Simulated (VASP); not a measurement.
# NbAu2 in VASP: a series of runs, part 2 of 2

VASP 6.6.1.

## 3. Single point, PBEsol

Input file INCAR:

```
SYSTEM = NbAu2
PREC     = Accurate       ! precision mode
ENCUT    = 520            ! plane-wave cutoff, eV
EDIFF    = 1E-6           ! SCF threshold, eV
ISMEAR   = -1             ! smearing method
SIGMA    = 0.08           ! smearing width, eV
LREAL    = .FALSE.        ! projectors in reciprocal space
LASPH    = .TRUE.         ! aspherical terms in the spheres
NELM     = 100            ! most SCF steps
ALGO     = Normal         ! electronic algorithm
ISIF     = 2              ! what is computed and relaxed
LWAVE    = .FALSE.        ! write WAVECAR
LCHARG   = .TRUE.         ! write CHGCAR
GGA      = PS             ! functional
LELF     = .TRUE.         ! ELF
LVHAR    = .TRUE.       
NBANDS   = 24             ! bands
```

Input file KPOINTS:

```
regular mesh
0
G
  5 5 7
  0 0 0
```

Input file POSCAR:

```
NbAu2
1.0
    4.6100000000      0.0000000000      0.0000000000
   -2.3050000000      3.9923771114      0.0000000000
    0.0000000000      0.0000000000      2.7200000000
Nb Au
1 2
Direct
    0.0029591340     -0.0059806475      0.0091966912
    0.3324539297      0.6667972303      0.4871672794
    0.6661503289      0.3360238681      0.5084948529
```

Potentials or basis: VASP PAW PBE potentials, release 64 (Nb_sv, Au).

The run is started by

```sh
$ cat potpaw_PBE.64/Nb_sv/POTCAR potpaw_PBE.64/Au/POTCAR > POTCAR
$ mpirun -np 1 vasp_std > vasp.out
```

OUTCAR:

```text
SYSTEM = NbAu2
   PREC = Accurate
   ENCUT = 520
   EDIFF = 1E-6
   ISMEAR = -1
   LREAL = .FALSE.
   LASPH = .TRUE.
   NELM = 100
   ISIF = 2
   GGA = PS

 ion  position               nearest neighbor table
   1  0.003  0.994  0.009-   2 2.93   3 2.96   3 2.96   3 2.98   2 2.98   3 2.98   2 2.98   2 2.98
                             2 3.03   3 3.03   3 3.03   2 3.04
   2  0.332  0.667  0.487-   3 2.65   3 2.66   3 2.67   1 2.93   1 2.98   1 2.98   1 2.98   1 3.03
                             1 3.04
   3  0.666  0.336  0.508-   2 2.65   2 2.66   2 2.67   1 2.96   1 2.96   1 2.98   1 2.98   1 3.03
                             1 3.03

  LATTYP: Found a hexagonal cell.
 ALAT       =     4.6100000000
 C/A-ratio  =     0.5900216920

  Lattice vectors:

 A1 = (   4.6100000000,   0.0000000000,   0.0000000000)
 A2 = (  -2.3050000000,   3.9923771114,   0.0000000000)
 A3 = (   0.0000000000,   0.0000000000,   2.7200000000)

Analysis of symmetry for initial positions (statically):
=====================================================================
 Subroutine PRICEL returns:
 Original cell was already a primitive cell.

 Routine SETGRP: Setting up the symmetry group for a
 hexagonal supercell.

 Subroutine GETGRP returns: Found  1 space group operations
 (whereof  1 operations were pure point group operations)
 out of a pool of 24 trial point group operations.

The static configuration has the point symmetry C_1 .

Analysis of symmetry for dynamics (positions and initial velocities):
=====================================================================
 Subroutine PRICEL returns:
 Original cell was already a primitive cell.

 Routine SETGRP: Setting up the symmetry group for a
 hexagonal supercell.

 Subroutine GETGRP returns: Found  1 space group operations
[... 118 lines left out ...]
   EMIN   =  10.00;   EMAX   =-10.00  energy-range for DOS
   EFERMI =   0.00;   METHOD = LEGACY
   ISMEAR =    -1;   SIGMA  =   0.08  broadening in eV -4-tet -1-fermi 0-gaus
   EFERMI_NEDOS =   21; number of points for ismear=-14 and -15
   IALGO  =     38    algorithm
   IMIX   =      4    mixing-type and parameters
     AMIX     =   0.40;   BMIX     =  1.00
     AMIX_MAG =   1.60;   BMIX_MAG =  1.00
  volume/ion in A,a.u.               =      16.69       112.61
  Fermi-wavevector in a.u.,A,eV,Ry     =   1.452994  2.745760 28.724491  2.111191
  Thomas-Fermi vector in A             =   2.570311
   LORBIT       =      0    0 simple, 1 ext, 2 COOP (PROOUT), +10 PAW based schemes
   GGA     = PS    functional components
   LHFCALC =     F    Hartree Fock is set to
   AEXX    =    0.0000 exact exchange contribution
   IVDW    =     0    specifies the selected vdW correction
   LEPSILON=     F    determine dielectric tensor
   LRPA    =     F    only Hartree local field effects (RPA)
 non-spin polarized calculation
  energy-cutoff  :      520.00
  volume of cell :       50.06
 maximum number of plane-waves:      1366
 NGX is ok and might be reduce to    36
   NGX = 17   NGY = 17   NGZ = 11

 number of electron      35.0000000 magnetization

 Free energy of the ion-electron system (eV)
  ---------------------------------------------------
  ext. energy  EPLUGINS =         0.00000000
  ---------------------------------------------------
  free energy    TOTEN  =       -19.43653699 eV

  energy without entropy =      -19.41613739  energy(sigma->0) =      -19.42633719

 E-fermi :  11.4165     XC(G=0): -13.0389

 val. band max:       11.4128073871   @ k =  -0.2000  -0.2000   0.4286
 cond. band min:      11.4165617062   @ k =  -0.2000   0.4000   0.4286
 fundamental gap:      0.0037543190
 Fermi energy:        11.4164618658

 k-point     1 :       0.0000    0.0000    0.0000
  band No.  band energies     occupation
      1     -44.2702      2.00000
      2     -20.4093      2.00000
      3     -20.4082      2.00000
      4     -19.4701      2.00000
      5       1.3280      2.00000
      6       3.8332      2.00000
[... 637 lines left out ...]
     23      16.9908      0.00000
     24      21.7146      0.00000

 [... further k-points ...]

------------------------ aborting loop because EDIFF is reached ----------------------------------------

  FORCE on cell =-STRESS in cart. coord.  units (eV):
  Direction    XX          YY          ZZ          XY          YZ          ZX
  --------------------------------------------------------------------------------------
  -------------------------------------------------------------------------------------
  Total        0.4930454      0.2691167      0.3304163     -0.0636422     -0.0181418      0.0206842
  in kB       15.7796054      8.6129072     10.5747647     -2.0368276     -0.5806177      0.6619850
  external PRESSURE =      11.6557591 kB  Pullay stress =       0.0000000 kB

 VOLUME and BASIS-vectors are now :
 -----------------------------------------------------------------------------
  energy-cutoff  :      520.00
  volume of cell :       50.06
      direct lattice vectors                 reciprocal lattice vectors
     4.610000000  0.000000000  0.000000000     0.216919740  0.125238670  0.000000000
    -2.305000000  3.992377111  0.000000000     0.000000000  0.250477340  0.000000000
     0.000000000  0.000000000  2.720000000     0.000000000  0.000000000  0.367647059

 POSITION                                       TOTAL-FORCE (eV/Angst)
 -----------------------------------------------------------------------------------
     -2.27757      3.96850      0.02502        -0.235468      0.209444     -0.117864
     -0.00435      2.66211      1.32509         0.075851      0.011066      0.126078
      2.29642      1.34153      1.38311         0.159617     -0.220510     -0.008215
 -----------------------------------------------------------------------------------
    total drift:                               -0.000098      0.000056      0.000124

  FREE ENERGIE OF THE ION-ELECTRON SYSTEM (eV)
  ---------------------------------------------------
  free  energy   TOTEN  =       -19.4365369892 eV

  energy  without entropy=      -19.4161373893  energy(sigma->0) =      -19.42633719
```

OSZICAR:

```text
N       E                     dE             d eps       ncg     rms          rms(c)
DAV:   1     0.292434719563E+03    0.29243E+03   -0.18461E+04  4224   0.145E+03
DAV:   2    -0.995367837585E+01   -0.30239E+03   -0.29162E+03  4992   0.437E+02
DAV:   3    -0.211351809470E+02   -0.11182E+02   -0.10951E+02  6536   0.739E+01
DAV:   4    -0.215071580008E+02   -0.37198E+00   -0.37088E+00  5728   0.123E+01
DAV:   5    -0.215173157546E+02   -0.10158E-01   -0.10155E-01  6384   0.187E+00    0.161E+01
DAV:   6    -0.197469151768E+02    0.17704E+01   -0.54076E+00  4504   0.190E+01    0.981E+00
DAV:   7    -0.194934826467E+02    0.25343E+00   -0.10429E+00  5848   0.854E+00    0.451E+00
DAV:   8    -0.194416843278E+02    0.51798E-01   -0.19474E-01  4816   0.353E+00    0.234E+00
DAV:   9    -0.194372961220E+02    0.43882E-02   -0.23356E-02  5280   0.124E+00    0.456E-01
DAV:  10    -0.194365310675E+02    0.76505E-03   -0.20280E-03  5848   0.405E-01    0.795E-02
DAV:  11    -0.194365372092E+02   -0.61417E-05   -0.14883E-04  5496   0.831E-02    0.225E-02
DAV:  12    -0.194365368473E+02    0.36182E-06   -0.12365E-05  5912   0.270E-02    0.122E-02
DAV:  13    -0.194365369892E+02   -0.14187E-06   -0.91996E-07  3144   0.112E-02
   1 F= -.19436537E+02 E0= -.19426337E+02  d E =-.203996E-01
```

stdout:

```text
POSCAR found type information on POSCAR NbAu
 POSCAR found :  2 types and       3 ions
 scaLAPACK will be used
 -----------------------------------------------------------------------------
|                                                                             |
|                                                                             |
|     You enforced a specific xc type in the INCAR file but a different       |
|     I HOPE YOU KNOW WHAT YOU ARE DOING!                                     |
|                                                                             |
 -----------------------------------------------------------------------------

 LDA part: xc-table for (Slater+PW92), standard interpolation
 POSCAR, INCAR and KPOINTS ok, starting setup
 FFT: planning ... GRIDC
 FFT: planning ... GRID_SOFT
 FFT: planning ... GRID
 WAVECAR not read
 entering main loop
```

Run time: 2.3 min. Hardware: 1 thread of AMD EPYC 7R13, shared host; peak memory 0.24 GiB.

Results:

```yaml
Free_energy: -19.4365 eV
Pressure: 1.2 GPa
Largest_force: 0.336 eV/Å
Band_gap_on_the_k_mesh: zero (an odd number of electrons rules out a gap without spin polarisation)
```

Forces on the atoms (eV/Å):
```
Nb  -0.235  0.209 -0.118
Au   0.076  0.011  0.126
Au   0.160 -0.221 -0.008
```

Stress tensor (GPa, compression positive):
```
 1.58 -0.20  0.07
-0.20  0.86 -0.06
 0.07 -0.06  1.06
```

Caveat: the PAW data sets were made with another functional, which shifts forces and pressure a little; spin-orbit coupling is left out, which moves the levels of the heavy elements.

## 4. Single point, PBEsol

Input file INCAR:

```
SYSTEM = NbAu2
PREC = Accurate
ENCUT = 520
EDIFF = 1E-6
ISMEAR = -1
SIGMA = 0.08
LREAL = .FALSE.
LASPH = .TRUE.
NELM = 100
ALGO = Normal
ISIF = 2
LWAVE = .FALSE.
LCHARG = .FALSE.
GGA = PS
NBANDS = 24
```

Input file KPOINTS:

```
Automatic mesh
0
G
  5 5 7
  0 0 0
```

Input file POSCAR:

```
NbAu2
1.0
    4.6100000000      0.0000000000      0.0000000000
   -2.3050000000      3.9923771114      0.0000000000
    0.0000000000      0.0000000000      2.7200000000
Nb Au
1 2
Direct
    0.0029591340     -0.0059806475      0.0091963235
    0.3324539297      0.6667972303      0.4871672794
    0.6661502036      0.3360236177      0.5084948529
```

The run is started by

```sh
$ cat potpaw_PBE.64/Nb_sv/POTCAR potpaw_PBE.64/Au/POTCAR > POTCAR
$ mpirun -np 1 vasp_std > vasp.out
```

Run time: 2.2 min. Hardware: 1 thread of AMD EPYC 7R13, shared host; peak memory 0.24 GiB.

Results (log left out):

| Quantity | Value |
| --- | --- |
| Free energy | -19.4365 eV |
| Pressure | 1.2 GPa |
| Largest force | 0.336 eV/Å |
| Band gap on the k mesh | zero (an odd number of electrons rules out a gap without spin polarisation) |

Forces on the atoms (eV/Å):
```
Nb  -0.235  0.209 -0.118
Au   0.076  0.011  0.126
Au   0.160 -0.220 -0.008
```

Stress tensor (GPa, compression positive):
```
 1.58 -0.20  0.07
-0.20  0.86 -0.06
 0.07 -0.06  1.06
```

Levels at points of the mesh, in eV from the Fermi level:
| k point | band 15 | band 16 | band 17 | band 18 | band 19 | band 20 | band 21 | band 22 |
| --- | --- | --- | --- | --- | --- | --- | --- | --- |
| (0.00, 0.00, 0.00) | -3.47 | -2.64 | -2.37 | -2.35 | 2.67 | 2.68 | 2.68 | 5.92 |

Caveat: the PAW data sets were made with another functional, which shifts forces and pressure a little; spin-orbit coupling is left out, which moves the levels of the heavy elements.
